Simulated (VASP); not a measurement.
# NbB2: relaxation of cell and atoms with PBEsol

The system is NbB2.

```
Nb B
1.0
     3.09476    0.00000    0.00000
    -1.54738    2.68014    0.00000
     0.00000    0.00000    3.28909
Nb B
1 2
Direct
  0.00000 0.00000 0.00000
  0.33333 0.66667 0.50000
  0.66667 0.33333 0.50000
```

- Program: VASP 6.6.1
- Task: relaxation of cell and atoms
- Functional: PBEsol
- Potentials or basis: VASP PAW PBE potentials, release 64 (Nb_sv, B)
- Cutoff: 700 eV
- k mesh: 15 × 15 × 12
- Occupations: gaussian, width 0.1 eV
- Spin: no spin polarisation
- Further INCAR settings: ALGO = Normal; EDIFF = 1e-07; IBRION = 2; EDIFFG = -0.002; NSW = 80; ISIF = 3

| Quantity | Value |
| --- | --- |
| Pressure after relaxing | 0.0 GPa |
| Band gap on the k mesh | none (metal or under the smearing width) |

Final structure:
```
CELL_PARAMETERS angstrom
3.09476 0.00000 0.00000
-1.54738 2.68014 0.00000
0.00000 0.00000 3.28909
ATOMIC_POSITIONS crystal
Nb 0.00000 0.00000 0.00000
B 0.33333 0.66667 0.50000
B 0.66667 0.33333 0.50000
```

Levels at points of the mesh, in eV from the Fermi level:
```tsv
k point	band 5	band 6	band 7	band 8	band 9	band 10	band 11	band 12	band 13
(0.00, 0.00, 0.00)	-14.37	-4.43	-4.43	-4.37	-3.12	1.27	1.27	3.23	3.23
(0.00, 0.00, 0.50)	-11.95	-8.70	-2.02	-2.02	-1.87	-1.87	-1.21	-1.21	0.75
```

Run time: 37 s on 1 thread of Intel(R) Xeon(R) 6975P-C (Granite Rapids), with other jobs on the host, peak memory 0.24 GiB.

Caveat: the relaxation stopped at its first step, so nothing moved; the PAW data sets were made with another functional, which shifts forces and pressure a little.
